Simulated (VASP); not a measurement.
# MoPt (Pmma) in VASP: notebook

Runs on MoPt. Level: PBEsol. Tasks: single point.

Program: VASP 6.6.1. These are calculated values, not measurements. Logs are shortened: lines on timing, memory, paths and dates and some standing lists are left out, and cuts for length are marked.

## (1) The cell of the first run

The structure is orthorhombic, space group Pmma (No. 51). Conventional cell: a = 4.385 Å, b = 2.678 Å, c = 4.857 Å, α = 90.00°, β = 90.00°, γ = 90.00°. Pt (site symmetry mm2) has 4 Pt at 2.68 to 2.70 Å and 8 Mo at 2.71 to 2.78 Å within 3.5 Å. Mo (site symmetry mm2) has 4 Mo at 2.68 to 2.70 Å and 8 Pt at 2.71 to 2.78 Å within 3.5 Å.

## (2) Single point, PBEsol (14.26 Å³/atom)

INCAR reads:

```
SYSTEM = MoPt
PREC = Accurate
ENCUT = 520
EDIFF = 1E-6
ISMEAR = -1
SIGMA = 0.05
LREAL = .False.
LASPH = .True.
NELM = 60
ALGO = Fast
ISIF = 2
LWAVE = .False.
LCHARG = .True.
GGA = PS
LELF = .True.
LVHAR = .True.
NBANDS = 32
```

KPOINTS reads:

```
Automatic mesh
0
Gamma
  6 10 6
  0 0 0
```

POSCAR reads:

```
MoPt
1.0
    4.3852297995      0.0000000000      0.0000000000
    0.0000000000      2.6779288113      0.0000000000
    0.0000000000      0.0000000000      4.8571822104
Pt Mo
2 2
Direct
    0.7500000000      0.5000000000      0.3372710500
    0.2500000000      0.5000000000      0.6627289500
    0.7500000000      0.0000000000      0.8382496300
    0.2500000000      0.0000000000      0.1617503700
```

Potentials or basis: VASP PAW PBE potentials, release 64 (Pt, Mo_sv).

Launch:

```bash
cat potpaw_PBE.64/Pt/POTCAR potpaw_PBE.64/Mo_sv/POTCAR > POTCAR
mpirun -np 1 vasp_std > vasp.out
```

OUTCAR:

```text
SYSTEM = MoPt
   PREC = Accurate
   ENCUT = 520
   EDIFF = 1E-6
   ISMEAR = -1
   LREAL = .False.
   LASPH = .True.
   NELM = 60
   ISIF = 2
   GGA = PS

 ion  position               nearest neighbor table
   1  0.750  0.500  0.337-   2 2.70   2 2.70   4 2.71   4 2.71   4 2.71   4 2.71   3 2.77   3 2.77
                             3 2.78   3 2.78
   2  0.250  0.500  0.663-   1 2.70   1 2.70   3 2.71   3 2.71   3 2.71   3 2.71   4 2.77   4 2.77
                             4 2.78   4 2.78
   3  0.750  0.000  0.838-   4 2.70   4 2.70   2 2.71   2 2.71   2 2.71   2 2.71   1 2.77   1 2.77
                             1 2.78   1 2.78
   4  0.250  0.000  0.162-   3 2.70   3 2.70   1 2.71   1 2.71   1 2.71   1 2.71   2 2.77   2 2.77
                             2 2.78   2 2.78

  LATTYP: Found a simple orthorhombic cell.
 ALAT       =     2.6779288113
 B/A-ratio  =     1.6375453227
 C/A-ratio  =     1.8137831707

  Lattice vectors:

 A1 = (   0.0000000000,  -2.6779288113,   0.0000000000)
 A2 = (   4.3852297995,   0.0000000000,   0.0000000000)
 A3 = (   0.0000000000,   0.0000000000,   4.8571822104)

Analysis of symmetry for initial positions (statically):
=====================================================================
 Subroutine PRICEL returns:
 Original cell was already a primitive cell.

 Routine SETGRP: Setting up the symmetry group for a
 simple orthorhombic supercell.

 Subroutine GETGRP returns: Found  8 space group operations
 (whereof  4 operations were pure point group operations)
 out of a pool of  8 trial point group operations.

The static configuration has the point symmetry C_2h.
 The point group associated with its full space group is D_2h.

Analysis of symmetry for dynamics (positions and initial velocities):
=====================================================================
 Subroutine PRICEL returns:
 Original cell was already a primitive cell.

 Routine SETGRP: Setting up the symmetry group for a
 simple orthorhombic supercell.

 Subroutine GETGRP returns: Found  8 space group operations
 (whereof  4 operations were pure point group operations)
 out of a pool of  8 trial point group operations.

The dynamic configuration has the point symmetry C_2h.
 The point group associated with its full space group is D_2h.

 Subroutine INISYM returns: Found  8 space group operations
 (whereof  4 operations are pure point group operations),
 and found     1 'primitive' translations

----------------------------------------------------------------------------------------

                                     Primitive cell

  volume of cell :      57.0395

  direct lattice vectors                    reciprocal lattice vectors
     4.385229800  0.000000000  0.000000000     0.228038221  0.000000000  0.000000000
     0.000000000  2.677928811  0.000000000     0.000000000  0.373422921  0.000000000
     0.000000000  0.000000000  4.857182210     0.000000000  0.000000000  0.205880685

  length of vectors
     4.385229800  2.677928811  4.857182210     0.228038221  0.373422921  0.205880685

  position of ions in fractional coordinates (direct lattice)
     0.750000000  0.500000000  0.337271050
     0.250000000  0.500000000  0.662728950
     0.750000000  0.000000000  0.838249630
     0.250000000  0.000000000  0.161750370

  ion indices of the primitive-cell ions
   primitive index   ion index
                 1           1
                 2           2
                 3           3
                 4           4

----------------------------------------------------------------------------------------

 KPOINTS: Automatic mesh

Automatic generation of k-mesh.
 Grid dimensions read from file:
 generate k-points for:    6   10    6

 Generating k-lattice:

  Cartesian coordinates                     Fractional coordinates (reciprocal lattice)
     0.038006370  0.000000000  0.000000000     0.166666667  0.000000000  0.000000000
     0.000000000  0.037342292  0.000000000     0.000000000  0.100000000  0.000000000
[... 56 lines left out ...]
     31      17.6801      0.00000
     32      18.6921      0.00000

 k-point     2 :       0.1667    0.0000    0.0000
  band No.  band energies     occupation
      1     -47.7397      2.00000
      2     -47.6238      2.00000
      3     -22.1615      2.00000
      4     -22.0320      2.00000
      5     -21.6921      2.00000
      6     -21.4920      2.00000
[... 24 lines left out ...]
     31      17.1988      0.00000
     32      18.3987      0.00000

 k-point     3 :       0.3333    0.0000    0.0000
  band No.  band energies     occupation
      1     -47.7148      2.00000
      2     -47.6479      2.00000
      3     -22.1602      2.00000
      4     -22.0759      2.00000
      5     -21.6281      2.00000
      6     -21.5232      2.00000
[... 24 lines left out ...]
     31      16.3068      0.00000
     32      17.5616      0.00000

 k-point     4 :       0.5000    0.0000    0.0000
  band No.  band energies     occupation
      1     -47.6811      2.00000
      2     -47.6811      2.00000
      3     -22.1281      2.00000
      4     -22.1281      2.00000
      5     -21.5680      2.00000
      6     -21.5680      2.00000
[... 24 lines left out ...]
     31      16.4605      0.00000
     32      16.4605      0.00000

 k-point     5 :       0.0000    0.1000    0.0000
  band No.  band energies     occupation
      1     -47.7351      2.00000
      2     -47.6019      2.00000
      3     -22.1414      2.00000
      4     -22.0031      2.00000
      5     -21.7113      2.00000
      6     -21.4689      2.00000
[... 584 lines left out ...]
     31      19.7825      0.00000
     32      21.9548      0.00000

 k-point    22 :       0.1667    0.5000    0.0000
  band No.  band energies     occupation
      1     -47.5949      2.00000
      2     -47.4841      2.00000
      3     -22.4283      2.00000
      4     -22.2922      2.00000
      5     -22.0153      2.00000
      6     -21.9000      2.00000
[... 24 lines left out ...]
     31      20.1294      0.00000
     32      20.9270      0.00000

 k-point    23 :       0.3333    0.5000    0.0000
  band No.  band energies     occupation
      1     -47.5719      2.00000
      2     -47.5079      2.00000
      3     -22.3961      2.00000
      4     -22.3176      2.00000
      5     -22.0086      2.00000
      6     -21.9442      2.00000
[... 24 lines left out ...]
     31      19.5815      0.00000
     32      19.6792      0.00000

 k-point    24 :       0.5000    0.5000    0.0000
  band No.  band energies     occupation
      1     -47.5401      2.00000
      2     -47.5401      2.00000
      3     -22.3552      2.00000
      4     -22.3552      2.00000
      5     -21.9853      2.00000
      6     -21.9853      2.00000
[... 24 lines left out ...]
     31      19.5337      0.00000
     32      19.5337      0.00000

 [... further k-points ...]

------------------------ aborting loop because EDIFF is reached ----------------------------------------

  FORCE on cell =-STRESS in cart. coord.  units (eV):
  Direction    XX          YY          ZZ          XY          YZ          ZX
  --------------------------------------------------------------------------------------
  -------------------------------------------------------------------------------------
  Total        5.5037005      5.0340577      4.7920540      0.0000000      0.0000000      0.0000000
  in kB      154.5929180    141.4011675    134.6035469      0.0000000      0.0000000      0.0000000
  external PRESSURE =     143.5325441 kB  Pullay stress =       0.0000000 kB

 VOLUME and BASIS-vectors are now :
 -----------------------------------------------------------------------------
  energy-cutoff  :      520.00
  volume of cell :       57.04
      direct lattice vectors                 reciprocal lattice vectors
     4.385229800  0.000000000  0.000000000     0.228038221  0.000000000  0.000000000
     0.000000000  2.677928811  0.000000000     0.000000000  0.373422921  0.000000000
     0.000000000  0.000000000  4.857182210     0.000000000  0.000000000  0.205880685

 POSITION                                       TOTAL-FORCE (eV/Angst)
 -----------------------------------------------------------------------------------
      3.28892      1.33896      1.63819        -0.000000      0.000000     -0.073232
      1.09631      1.33896      3.21900         0.000000     -0.000000      0.073232
      3.28892      0.00000      4.07153        -0.000000      0.000000     -0.190573
      1.09631      0.00000      0.78565        -0.000000      0.000000      0.190573
 -----------------------------------------------------------------------------------
    total drift:                                0.000000     -0.000000     -0.000000

  FREE ENERGIE OF THE ION-ELECTRON SYSTEM (eV)
  ---------------------------------------------------
  free  energy   TOTEN  =       -38.8224803374 eV

  energy  without entropy=      -38.7984572306  energy(sigma->0) =      -38.81046878
```

Wall time 3.8 min (1 thread of Intel Xeon 8259CL, shared host); peak memory 0.27 GiB.

What came out:

```yaml
Free_energy: -38.8225 eV
Pressure: 14.4 GPa
Largest_force: 0.191 eV/Å
Band_gap_on_the_k_mesh: zero (bands 24 and 25 overlap by 2.64 eV)
```

Forces on the atoms (eV/Å):
```
Pt   0.000  0.000 -0.073
Pt   0.000  0.000  0.073
Mo   0.000  0.000 -0.191
Mo   0.000  0.000  0.191
```

Levels at points of the mesh, in eV from the Fermi level:
```csv
k point,band 22,band 23,band 24,band 25,band 26,band 27
"(0.00, 0.00, 0.00)",-1.95,-1.92,-1.56,0.30,1.70,1.86
"(0.50, 0.00, 0.00)",-2.33,-0.29,-0.29,0.50,0.50,1.61
"(0.00, 0.50, 0.00)",-1.56,-1.21,-0.07,1.03,1.55,2.00
"(0.50, 0.50, 0.00)",-2.55,-0.57,-0.57,0.53,0.53,2.88
"(0.00, 0.00, 0.50)",-2.40,-2.17,-2.11,-1.68,0.35,1.08
"(0.50, 0.00, 0.50)",-2.50,-2.31,-2.31,0.49,0.49,0.90
"(0.00, 0.50, 0.50)",-0.98,0.49,0.68,0.76,2.63,2.77
"(0.50, 0.50, 0.50)",-0.57,0.57,0.57,0.69,0.69,2.52
```

Caveat: the cell stands under pressure; the PAW data sets were made with another functional, which shifts forces and pressure a little; spin-orbit coupling is left out, which moves the levels of the heavy elements.

## (3) Single point, PBEsol (14.56 Å³/atom)

This run uses another cell than the first one, of 14.56 Å³/atom.

INCAR reads:

```
SYSTEM = MoPt
ALGO = Fast ; EDIFF = 1E-6
ENCUT = 520 ; GGA = PS
ISIF = 2 ; ISMEAR = -1
LASPH = .TRUE. ; LCHARG = .FALSE.
LREAL = .FALSE. ; LWAVE = .FALSE.
NBANDS = 32 ; NELM = 80
PREC = Accurate ; SIGMA = 0.05
```

KPOINTS reads:

```
k-points
0
G
  6 10 6
  0 0 0
```

POSCAR reads:

```
MoPt
1.0
    4.4161127170      0.0000000000      0.0000000000
    0.0000000000      2.6967880863      0.0000000000
    0.0000000000      0.0000000000      4.8913888460
Pt Mo
2 2
Direct
    0.7500000000      0.5000000000      0.3372710500
    0.2500000000      0.5000000000      0.6627289500
    0.7500000000      0.0000000000      0.8382496300
    0.2500000000      0.0000000000      0.1617503700
```

Potentials or basis: VASP PAW PBE potentials, release 64 (Pt, Mo_sv).

Launch:

```bash
cat potpaw_PBE.64/Pt/POTCAR potpaw_PBE.64/Mo_sv/POTCAR > POTCAR
mpirun -np 1 vasp_std > vasp.out
```

It took 4.6 min on 1 thread of Intel Xeon 8259CL, shared host; peak memory 0.28 GiB.

The run converged. Its results:

| Property | Result |
| --- | --- |
| Free energy | -38.9031 eV |
| Pressure | 6.9 GPa |
| Largest force | 0.186 eV/Å |
| Band gap on the k mesh | zero (bands 24 and 25 overlap by 2.57 eV) |

Forces in eV/Å, atoms in the order of the input:
```
Pt   0.000  0.000 -0.083
Pt   0.000  0.000  0.083
Mo   0.000  0.000 -0.186
Mo   0.000  0.000  0.186
```

Stress tensor (GPa, compression positive):
```
7.71 0.00 0.00
0.00 6.68 0.00
0.00 0.00 6.21
```

Levels at points of the mesh, in eV from the Fermi level:
| k point | band 22 | band 23 | band 24 | band 25 | band 26 | band 27 |
| --- | --- | --- | --- | --- | --- | --- |
| (0.00, 0.00, 0.00) | -1.90 | -1.86 | -1.51 | 0.29 | 1.66 | 1.81 |
| (0.50, 0.00, 0.00) | -2.27 | -0.28 | -0.28 | 0.49 | 0.49 | 1.57 |
| (0.00, 0.50, 0.00) | -1.51 | -1.18 | -0.08 | 1.00 | 1.52 | 1.92 |
| (0.50, 0.50, 0.00) | -2.45 | -0.54 | -0.54 | 0.49 | 0.49 | 2.80 |
| (0.00, 0.00, 0.50) | -2.35 | -2.09 | -2.06 | -1.63 | 0.36 | 1.07 |
| (0.50, 0.00, 0.50) | -2.43 | -2.25 | -2.25 | 0.47 | 0.47 | 0.89 |
| (0.00, 0.50, 0.50) | -0.95 | 0.46 | 0.65 | 0.72 | 2.55 | 2.68 |
| (0.50, 0.50, 0.50) | -0.54 | 0.57 | 0.57 | 0.66 | 0.66 | 2.45 |

Caveat: the cell stands under pressure; the PAW data sets were made with another functional, which shifts forces and pressure a little; spin-orbit coupling is left out, which moves the levels of the heavy elements.

## (4) Single point, PBEsol (14.87 Å³/atom)

This run uses another cell than the first one, of 14.87 Å³/atom.

INCAR reads:

```
  PREC = Accurate
  ENCUT = 520
  EDIFF = 1E-7
  ISMEAR = -1
  SIGMA = 0.05
  LREAL = F
  LASPH = T
  NELM = 80
  ALGO = Fast
  ISIF = 2
  LWAVE = F
  LCHARG = F
  GGA = PS
  NBANDS = 32
```

KPOINTS reads:

```
regular mesh
0
Gamma
  6 10 6
```

POSCAR reads:

```
MoPt
1.0
    4.4465696292      0.0000000000      0.0000000000
    0.0000000000      2.7153872125      0.0000000000
    0.0000000000      0.0000000000      4.9251236282
Pt Mo
2 2
Direct
    0.7500000000      0.5000000000      0.3372710500
    0.2500000000      0.5000000000      0.6627289500
    0.7500000000      0.0000000000      0.8382496300
    0.2500000000      0.0000000000      0.1617503700
```

Launch:

```bash
cat potpaw_PBE.64/Pt/POTCAR potpaw_PBE.64/Mo_sv/POTCAR > POTCAR
mpirun -np 1 vasp_std > vasp.out
```

Wall time 6.9 min (1 thread of Intel Xeon 8259CL, shared host); peak memory 0.28 GiB.

The run converged. Its results:

| Item | Value |
| --- | --- |
| Free energy | -38.9302 eV |
| Pressure | 0.2 GPa |
| Largest force | 0.179 eV/Å |
| Band gap on the k mesh | zero (bands 24 and 25 overlap by 2.51 eV) |

Forces on the atoms (eV/Å):
```
Pt   0.000  0.000 -0.094
Pt   0.000  0.000  0.094
Mo   0.000  0.000 -0.179
Mo   0.000  0.000  0.179
```

Stress tensor (GPa, compression positive):
```
 0.81  0.00  0.00
 0.00  0.05  0.00
 0.00  0.00 -0.23
```

Levels at points of the mesh, in eV from the Fermi level:
| k point | band 21 | band 22 | band 23 | band 24 | band 25 | band 26 | band 27 | band 28 |
| --- | --- | --- | --- | --- | --- | --- | --- | --- |
| (0.00, 0.00, 0.00) | -2.30 | -1.85 | -1.81 | -1.46 | 0.29 | 1.62 | 1.77 | 2.05 |
| (0.50, 0.00, 0.00) | -2.21 | -2.21 | -0.27 | -0.27 | 0.47 | 0.47 | 1.54 | 1.54 |
| (0.00, 0.50, 0.00) | -1.83 | -1.47 | -1.14 | -0.09 | 0.97 | 1.49 | 1.84 | 2.71 |
| (0.50, 0.50, 0.00) | -2.37 | -2.37 | -0.52 | -0.52 | 0.47 | 0.47 | 2.73 | 2.73 |
| (0.00, 0.00, 0.50) | -2.62 | -2.29 | -2.02 | -2.00 | -1.58 | 0.36 | 1.06 | 1.43 |
| (0.50, 0.00, 0.50) | -2.37 | -2.37 | -2.19 | -2.19 | 0.45 | 0.45 | 0.88 | 0.88 |
| (0.00, 0.50, 0.50) | -1.26 | -0.92 | 0.44 | 0.61 | 0.69 | 2.48 | 2.60 | 3.11 |
| (0.50, 0.50, 0.50) | -0.52 | -0.52 | 0.57 | 0.57 | 0.63 | 0.63 | 2.38 | 2.38 |

Caveat: the PAW data sets were made with another functional, which shifts forces and pressure a little; spin-orbit coupling is left out, which moves the levels of the heavy elements.

## (5) Single point, PBEsol (15.17 Å³/atom)

This run uses another cell than the first one, of 15.17 Å³/atom.

INCAR reads:

```
PREC = Accurate ; ENCUT = 520
EDIFF = 1E-6 ; ISMEAR = -1
SIGMA = 0.05 ; LREAL = F
LASPH = T ; NELM = 80
ALGO = Fast ; ISIF = 2
LWAVE = F ; LCHARG = F
GGA = PS ; NBANDS = 32
```

KPOINTS is that of step 4.

POSCAR reads:

```
MoPt
1.0
    4.4766149300      0.0000000000      0.0000000000
    0.0000000000      2.7337349800      0.0000000000
    0.0000000000      0.0000000000      4.9584025000
Pt Mo
2 2
Direct
    0.7500000000      0.5000000000      0.3372710500
    0.2500000000      0.5000000000      0.6627289500
    0.7500000000      0.0000000000      0.8382496300
    0.2500000000      0.0000000000      0.1617503700
```

Launch:

```bash
cat potpaw_PBE.64/Pt/POTCAR potpaw_PBE.64/Mo_sv/POTCAR > POTCAR
mpirun -np 1 vasp_std > vasp.out
```

Run time: 4.3 min. Hardware: 1 thread of Intel Xeon 8259CL, shared host; peak memory 0.29 GiB.

It converged, with:

| Item | Value |
| --- | --- |
| Free energy | -38.9099 eV |
| Pressure | -5.7 GPa |
| Largest force | 0.172 eV/Å |
| Band gap on the k mesh | zero (bands 24 and 25 overlap by 2.44 eV) |

Forces on the atoms (eV/Å):
```
Pt   0.000  0.000 -0.105
Pt   0.000  0.000  0.105
Mo   0.000  0.000 -0.172
Mo   0.000  0.000  0.172
```

Stress tensor (GPa, compression positive):
```
-5.29  0.00  0.00
 0.00 -5.80  0.00
 0.00  0.00 -5.94
```

Levels at points of the mesh, in eV from the Fermi level:
| k point | band 20 | band 21 | band 22 | band 23 | band 24 | band 25 | band 26 | band 27 | band 28 | band 29 |
| --- | --- | --- | --- | --- | --- | --- | --- | --- | --- | --- |
| (0.00, 0.00, 0.00) | -2.33 | -2.25 | -1.81 | -1.76 | -1.41 | 0.29 | 1.59 | 1.73 | 1.99 | 2.56 |
| (0.50, 0.00, 0.00) | -2.54 | -2.16 | -2.16 | -0.26 | -0.26 | 0.46 | 0.46 | 1.50 | 1.50 | 2.50 |
| (0.00, 0.50, 0.00) | -2.30 | -1.77 | -1.43 | -1.11 | -0.09 | 0.94 | 1.46 | 1.76 | 2.64 | 3.45 |
| (0.50, 0.50, 0.00) | -2.43 | -2.28 | -2.28 | -0.50 | -0.50 | 0.44 | 0.44 | 2.67 | 2.67 | 3.99 |
| (0.00, 0.00, 0.50) | -2.56 | -2.54 | -2.24 | -1.95 | -1.95 | -1.53 | 0.37 | 1.04 | 1.41 | 1.74 |
| (0.50, 0.00, 0.50) | -2.95 | -2.31 | -2.31 | -2.14 | -2.14 | 0.43 | 0.43 | 0.87 | 0.87 | 2.25 |
| (0.00, 0.50, 0.50) | -1.56 | -1.22 | -0.90 | 0.41 | 0.58 | 0.66 | 2.40 | 2.53 | 3.02 | 3.13 |
| (0.50, 0.50, 0.50) | -0.66 | -0.49 | -0.49 | 0.58 | 0.58 | 0.60 | 0.60 | 2.31 | 2.31 | 3.06 |

Caveat: the cell stands under tension; the PAW data sets were made with another functional, which shifts forces and pressure a little; spin-orbit coupling is left out, which moves the levels of the heavy elements.

## (6) Summary

| cell | further INCAR settings | gap on the mesh (eV) | pressure (GPa) | largest force (eV/Å) |
| --- | --- | --- | --- | --- |
| a = 4.385, b = 2.678, c = 4.857 Å, 4 atoms | ALGO = Fast; EDIFF = 1e-06; NBANDS = 32 | none | 14.4 | 0.19 |
| a = 4.416, b = 2.697, c = 4.891 Å, 4 atoms | ALGO = Fast; EDIFF = 1e-06; NBANDS = 32 | none | 6.9 | 0.19 |
| a = 4.447, b = 2.715, c = 4.925 Å, 4 atoms | ALGO = Fast; EDIFF = 1e-07; NBANDS = 32 | none | 0.2 | 0.18 |
| a = 4.477, b = 2.734, c = 4.958 Å, 4 atoms | ALGO = Fast; EDIFF = 1e-06; NBANDS = 32 | none | -5.7 | 0.17 |

Alike in all rows: task single point; level PBEsol; potentials or basis VASP PAW PBE potentials, release 64 (Pt, Mo_sv); no spin polarisation; k mesh 6 × 10 × 6; cutoff (eV) 520; smearing fermi-dirac 0.05 eV.

Caveats: the PAW data sets were made with another functional, which shifts forces and pressure a little; spin-orbit coupling is left out, which moves the levels of the heavy elements; the cell stands under pressure (at least some runs); the cell stands under tension (at least some runs).

Total energies depend on the potentials used, so only differences within one code and one set of settings carry meaning.
